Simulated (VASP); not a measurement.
# Si (Fd-3m) in VASP: a series of runs, part 2 of 2

VASP 6.6.1. The steps go on from the part before.

## Step 3: Relaxation of cell and atoms, PBEsol

This run uses another cell than the first one, of 19.98 Å³/atom.

File INCAR:

```
SYSTEM = Si
PREC = Accurate
ENCUT = 500
EDIFF = 1E-7
ISMEAR = -1
SIGMA = 0.05
LREAL = .FALSE.
LASPH = .TRUE.
NELM = 120
ALGO = Normal
ISIF = 3
LWAVE = .FALSE.
LCHARG = .FALSE.
GGA = PS
IBRION = 2
NSW = 80
EDIFFG = -0.02
GGA_COMPAT = .FALSE.
NELMIN = 4
```

File KPOINTS:

```
Automatic mesh
0
G
  7 7 7
  0 0 0
```

File POSCAR:

```
Si
1.0
    0.0000000000      2.7135600000      2.7135600000
    2.7135600000      0.0000000000      2.7135600000
    2.7135600000      2.7135600000      0.0000000000
Si
2
Direct
    0.7500000000      0.7500000000      0.7500000000
    0.5000000000      0.5000000000      0.5000000000
```

Potentials or basis: VASP PAW PBE potentials, release 64 (Si).

The run is started by

```sh
$ cat potpaw_PBE.64/Si/POTCAR > POTCAR
$ mpirun -np 1 vasp_std > vasp.out
```

OUTCAR:

```text
SYSTEM = Si
   PREC = Accurate
   ENCUT = 500
   EDIFF = 1E-7
   ISMEAR = -1
   LREAL = .FALSE.
   LASPH = .TRUE.
   NELM = 120
   ISIF = 3
   GGA = PS
   IBRION = 2
   NSW = 80
   EDIFFG = -0.02
   NELMIN = 4

 ion  position               nearest neighbor table
   1  0.750  0.750  0.750-   2 2.35   2 2.35   2 2.35   2 2.35
   2  0.500  0.500  0.500-   1 2.35   1 2.35   1 2.35   1 2.35

  LATTYP: Found a face centered cubic cell.
 ALAT       =     5.4271200000

  Lattice vectors:

 A1 = (   0.0000000000,   2.7135600000,   2.7135600000)
 A2 = (   2.7135600000,   0.0000000000,   2.7135600000)
 A3 = (   2.7135600000,   2.7135600000,   0.0000000000)

Analysis of symmetry for initial positions (statically):
=====================================================================
 Subroutine PRICEL returns:
 Original cell was already a primitive cell.

 Routine SETGRP: Setting up the symmetry group for a
 face centered cubic supercell.

 Subroutine GETGRP returns: Found 48 space group operations
 (whereof 24 operations were pure point group operations)
 out of a pool of 48 trial point group operations.

The static configuration has the point symmetry T_d .
 The point group associated with its full space group is O_h .

Analysis of symmetry for dynamics (positions and initial velocities):
=====================================================================
 Subroutine PRICEL returns:
 Original cell was already a primitive cell.

 Routine SETGRP: Setting up the symmetry group for a
 face centered cubic supercell.

 Subroutine GETGRP returns: Found 48 space group operations
 (whereof 24 operations were pure point group operations)
 out of a pool of 48 trial point group operations.

The dynamic configuration has the point symmetry T_d .
 The point group associated with its full space group is O_h .

 Subroutine INISYM returns: Found 48 space group operations
 (whereof 24 operations are pure point group operations),
 and found     1 'primitive' translations

----------------------------------------------------------------------------------------

                                     Primitive cell

  volume of cell :      39.9621

  direct lattice vectors                    reciprocal lattice vectors
     0.000000000  2.713560000  2.713560000    -0.184259792  0.184259792  0.184259792
     2.713560000  0.000000000  2.713560000     0.184259792 -0.184259792  0.184259792
     2.713560000  2.713560000  0.000000000     0.184259792  0.184259792 -0.184259792

  length of vectors
     3.837553354  3.837553354  3.837553354     0.319147321  0.319147321  0.319147321

  position of ions in fractional coordinates (direct lattice)
     0.750000000  0.750000000  0.750000000
     0.500000000  0.500000000  0.500000000

  ion indices of the primitive-cell ions
   primitive index   ion index
                 1           1
                 2           2

----------------------------------------------------------------------------------------

 KPOINTS: Automatic mesh

Automatic generation of k-mesh.
 Grid dimensions read from file:
 generate k-points for:    7    7    7

 Generating k-lattice:

  Cartesian coordinates                     Fractional coordinates (reciprocal lattice)
    -0.026322827  0.026322827  0.026322827     0.142857143  0.000000000  0.000000000
     0.026322827 -0.026322827  0.026322827     0.000000000  0.142857143  0.000000000
     0.026322827  0.026322827 -0.026322827     0.000000000  0.000000000  0.142857143

  Length of vectors
     0.045592474  0.045592474  0.045592474

  Shift w.r.t. Gamma in fractional coordinates (k-lattice)
     0.000000000  0.000000000  0.000000000

 Subroutine IBZKPT returns following result:
 ===========================================

 Found     20 irreducible k-points:

 Following reciprocal coordinates:
            Coordinates               Weight
  0.000000  0.000000  0.000000      1.000000
  0.142857  0.000000  0.000000      8.000000
  0.285714  0.000000  0.000000      8.000000
  0.428571  0.000000  0.000000      8.000000
  0.142857  0.142857  0.000000      6.000000
  0.285714  0.142857  0.000000     24.000000
[... 12 lines left out ...]
 -0.428571  0.428571  0.142857     24.000000
 -0.285714  0.428571  0.142857     24.000000
   k-points           NKPTS =     20   k-points in BZ     NKDIM =     20   number of bands    NBANDS=      8
   number of dos      NEDOS =    301   number of ions     NIONS =      2
   total plane-waves  NPLWV =  21952
   dimension x,y,z NGX =    28 NGY =   28 NGZ =   28
   dimension x,y,z NGXF=    56 NGYF=   56 NGZF=   56
   ions per type =               2
   NGX,Y,Z   is equivalent  to a cutoff of  12.13, 12.13, 12.13 a.u.
   NGXF,Y,Z  is equivalent  to a cutoff of  24.26, 24.26, 24.26 a.u.
 SYSTEM =  Si
   PREC   = accura    normal or accurate (medium, high low for compatibility)
   ISTART =      0    job   : 0-new  1-cont  2-samecut
   ICHARG =      2    charge: 1-file 2-atom 10-const
   ISPIN  =      1    spin polarized calculation?
   LNONCOLLINEAR =      F non collinear calculations
   LSORBIT =      F    spin-orbit coupling
   LASPH  =      T    aspherical Exc in radial PAW
   ENCUT  =  500.0 eV  36.75 Ry    6.06 a.u.   7.00  7.00  7.00*2*pi/ulx,y,z
   NELM   =    120;   NELMIN=  4; NELMDL= -5     # of ELM steps
   EDIFF  = 0.1E-06   stopping-criterion for ELM
   LREAL  =      F    real-space projection
   EDIFFG = -.2E-01   stopping-criterion for IOM
   NSW    =     80    number of steps for IOM
   IBRION =      2    ionic relax: 0-MD 1-quasi-New 2-CG
   NFREE  =      1    steps in history (QN), initial steepest desc. (CG)
   ISIF   =      3    stress and relaxation
   ISYM   =      2    0-nonsym 1-usesym 2-fastsym
   POTIM  = 0.5000    time-step for ionic-motion
   TEBEG  =    0.0;   TEEND  =   0.0 temperature during run
   PSTRESS=    0.0 pullay stress
   NELECT =       8.0000    total number of electrons
   NUPDOWN=      -1.0000    fix difference up-down
   EMIN   =  10.00;   EMAX   =-10.00  energy-range for DOS
   EFERMI =   0.00;   METHOD = LEGACY
   ISMEAR =    -1;   SIGMA  =   0.05  broadening in eV -4-tet -1-fermi 0-gaus
   EFERMI_NEDOS =   21; number of points for ismear=-14 and -15
   IALGO  =     38    algorithm
   IMIX   =      4    mixing-type and parameters
     AMIX     =   0.40;   BMIX     =  1.00
     AMIX_MAG =   1.60;   BMIX_MAG =  1.00
  volume/ion in A,a.u.               =      19.98       134.84
  Fermi-wavevector in a.u.,A,eV,Ry     =   0.957684  1.809760 12.478691  0.917158
  Thomas-Fermi vector in A             =   2.086724
   LORBIT       =      0    0 simple, 1 ext, 2 COOP (PROOUT), +10 PAW based schemes
   GGA     = PS    functional components
   LHFCALC =     F    Hartree Fock is set to
   AEXX    =    0.0000 exact exchange contribution
   IVDW    =     0    specifies the selected vdW correction
   LEPSILON=     F    determine dielectric tensor
   LRPA    =     F    only Hartree local field effects (RPA)
 conjugate gradient relaxation of ions
 non-spin polarized calculation
  energy-cutoff  :      500.00
  volume of cell :       39.96
 maximum number of plane-waves:      1024
   NGX = 13   NGY = 13   NGZ = 13

--------------------------------------- Ionic step        1  -------------------------------------------

 number of electron       8.0000001 magnetization

 Free energy of the ion-electron system (eV)
  ---------------------------------------------------
  ext. energy  EPLUGINS =         0.00000000
  ---------------------------------------------------
  free energy    TOTEN  =       -11.48289232 eV

  energy without entropy =      -11.48274181  energy(sigma->0) =      -11.48281706

------------------------ aborting loop because EDIFF is reached ----------------------------------------

  FORCE on cell =-STRESS in cart. coord.  units (eV):
  Direction    XX          YY          ZZ          XY          YZ          ZX
  --------------------------------------------------------------------------------------
  -------------------------------------------------------------------------------------
  Total        0.1178777      0.1178777      0.1178777     -0.0000000     -0.0000000      0.0000000
  in kB        4.7260036      4.7260036      4.7260036     -0.0000000     -0.0000000      0.0000000
  external PRESSURE =       4.7260036 kB  Pullay stress =       0.0000000 kB
[... 57 lines left out ...]
  energy  without entropy=      -11.4828987723  energy(sigma->0) =      -11.48296515

--------------------------------------- Ionic step        3  -------------------------------------------

 number of electron       8.0000001 magnetization

 Free energy of the ion-electron system (eV)
  ---------------------------------------------------
  ext. energy  EPLUGINS =         0.00000000
  ---------------------------------------------------
  free energy    TOTEN  =       -11.48318135 eV

  energy without entropy =      -11.48304142  energy(sigma->0) =      -11.48311139

 E-fermi :   5.9763     XC(G=0):  -9.5405

 val. band max:        5.7639606512   @ k =   0.0000   0.0000   0.0000
 cond. band min:       6.2236815108   @ k =   0.4286   0.4286   0.0000
 fundamental gap:      0.4597208595
 Fermi energy:         5.9763067685

 k-point     1 :       0.0000    0.0000    0.0000
  band No.  band energies     occupation
      1      -6.2070      2.00000
      2       5.7640      1.97179
      3       5.7640      1.97179
      4       5.7640      1.97179
      5       8.2784      0.00000
      6       8.2784      0.00000
      7       8.2784      0.00000
      8       9.0545      0.00000
[... 236 lines left out ...]
  FREE ENERGIE OF THE ION-ELECTRON SYSTEM (eV)
  ---------------------------------------------------
  free  energy   TOTEN  =       -11.4831813521 eV

  energy  without entropy=      -11.4830414197  energy(sigma->0) =      -11.48311139

 reached required accuracy - stopping structural energy minimisation
```

OSZICAR:

```text
N       E                     dE             d eps       ncg     rms          rms(c)
DAV:   1     0.674889274087E+01    0.67489E+01   -0.33060E+03   320   0.781E+02
DAV:   2    -0.114700587899E+02   -0.18219E+02   -0.17453E+02   488   0.814E+01
DAV:   3    -0.117086769177E+02   -0.23862E+00   -0.23862E+00   408   0.121E+01
[... 20 lines left out ...]
DAV:   2    -0.114832045811E+02    0.51854E-04   -0.48388E-05   392   0.475E-02    0.306E-02
DAV:   3    -0.114831806887E+02    0.23892E-04   -0.58771E-05   400   0.388E-02    0.932E-03
DAV:   4    -0.114831808431E+02   -0.15444E-06   -0.51729E-07   376   0.655E-03    0.814E-03
DAV:   5    -0.114831813634E+02   -0.52023E-06   -0.64216E-08   264   0.198E-03    0.129E-03
DAV:   6    -0.114831813521E+02    0.11314E-07   -0.25895E-09   208   0.508E-04
   3 F= -.11483181E+02 E0= -.11483111E+02  d E =-.289031E-03
```

CONTCAR:

```text
Si
   1.00000000000000
    -0.0000000000000000    2.7180235847857399    2.7180235847857399
     2.7180235847857399   -0.0000000000000000    2.7180235847857399
     2.7180235847857399    2.7180235847857399   -0.0000000000000000
  Si
     2
Direct
     0.7500000000000000    0.7500000000000000    0.7500000000000000
     0.5000000000000000    0.5000000000000000    0.5000000000000000

  0.00000000E+00  0.00000000E+00  0.00000000E+00
  0.00000000E+00  0.00000000E+00  0.00000000E+00
```

Wall time 12 s (1 thread of Intel Xeon Platinum 8488C (Sapphire Rapids), shared host); peak memory 0.14 GiB.

What came out:

- Free energy: -11.4832 eV
- Relaxed volume: 20.08 Å³/atom
- Relaxed cell: a = 3.844 Å, b = 3.844 Å, c = 3.844 Å, α = 60.00°, β = 60.00°, γ = 60.00°
- Space group after relaxing (to 0.1 Å): Fd-3m (No. 227)
- Energy gained by relaxing: 0.1 meV/atom
- Ionic steps: 3
- Pressure after relaxing: 0.0 GPa
- Band gap on the k mesh: 0.46 eV (least direct gap 2.51 eV)

Step by step:
```csv
step,energy change (eV),largest force (eV/Å),pressure (GPa),volume (Å³)
1,0.0000,0.0000,0.47,39.96
2,-0.0001,0.0000,-0.33,40.30
3,-0.0003,0.0000,0.00,40.16
```

Final structure:
```
Si
1.0
     0.00000    2.71802    2.71802
     2.71802    0.00000    2.71802
     2.71802    2.71802    0.00000
Si
2
Cartesian
  4.0770 4.0770 4.0770
  2.7180 2.7180 2.7180
```

Caveat: the PAW data sets were made with another functional, which shifts forces and pressure a little; an odd mesh through Γ misses points on the zone boundary, where band edges can lie.
